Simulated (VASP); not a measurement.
# Cd₆NTe₆O₂: molecular dynamics with a thermostat, by thermostat

Cd₆NTe₆O₂, slab, 15 atoms in the cell. PBE, molecular dynamics; PAW potentials Cd, Te, N, O (PBE set).

| Thermostat | Mean temperature (K) | Rise of the mean potential energy above the start (meV/atom) | Electronic steps per ionic step after the first |
|---|---|---|---|
| friction on the slab alone, molecule free | 554 | -32.9 | 5.7 |
| friction on all atoms | 365 | -41.0 | 5.9 |
| friction on the molecule alone | 654 | -62.2 | 5.9 |
| Nose-Hoover on all atoms | 298 | -71.7 | 5.8 |
| none (NVE) | 872 | -55.2 | 6.0 |

Limits: molecule and slab give off energy as they settle or react, and that heats the run; 198 fs of 15 atoms are too short for converged averages.

## Input of the first row

INCAR:
```
  GGA = PE
  PREC = Normal
  ENCUT = 400
  EDIFF = 1E-5
  NELMIN = 4
  NELM = 60
  ALGO = Fast
  LREAL = Auto
  LASPH = True
  ISMEAR = -1
  SIGMA = 0.05
  ISYM = 0
  LWAVE = False
  LCHARG = False
  IBRION = 0
  NSW = 132
  POTIM = 1.5
  TEBEG = 300
  TEEND = 300
  ISIF = 0
  RANDOM_SEED = 559778 0 0
  MDALGO = 3
  LANGEVIN_GAMMA = 20 20 0 0
  NCORE = 4
```

KPOINTS:
```
k-points
0
Monkhorst-Pack
  1 2 1
```

POSCAR:
```
Cd6Te6NO2
1.0
    9.0651089348      0.0000000000      0.0000000000
    0.0000000000      6.4100000000      0.0000000000
    0.0000000000      0.0000000000     22.5325544674
Cd Te N O
6 6 1 2
Selective dynamics
Direct
    0.2500000000      0.5000000000      0.3550418578  F F F
    0.7500000000      0.5000000000      0.3550418578  F F F
    0.5000000000      0.0000000000      0.4556197678  T T T
    0.0000000000      0.0000000000      0.4556197678  T T T
    0.7500000000      0.5000000000      0.5561976777  T T T
    0.2500000000      0.5000000000      0.5561976777  T T T
    0.5000000000      0.2500000000      0.3550418578  F F F
    0.0000000000      0.2500000000      0.3550418578  F F F
    0.7500000000      0.7500000000      0.4556197678  T T T
    0.2500000000      0.7500000000      0.4556197678  T T T
    0.0000000000      0.2500000000      0.5561976777  T T T
    0.5000000000      0.2500000000      0.5561976777  T T T
    0.5000000000      0.7500000000      0.6485085607  T T T
    0.4803962017      0.9345471191      0.6485085607  T T T
    0.6078511052      0.6424653385      0.6485085607  T T T
```

Commands:
```
cat potpaw_PBE.64/Cd/POTCAR potpaw_PBE.64/Te/POTCAR potpaw_PBE.64/N/POTCAR potpaw_PBE.64/O/POTCAR > POTCAR
mpirun -np 4 vasp_std > vasp.out
```

Changes of the last row against the first:
```
- MDALGO = 3
- LANGEVIN_GAMMA = 20 20 0 0
+ MDALGO = 1
+ ANDERSEN_PROB = 0.0
```

VASP 6.6.1 took 823 s on 4 cores (Intel Xeon Platinum 8488C (Sapphire Rapids)), a shared host.
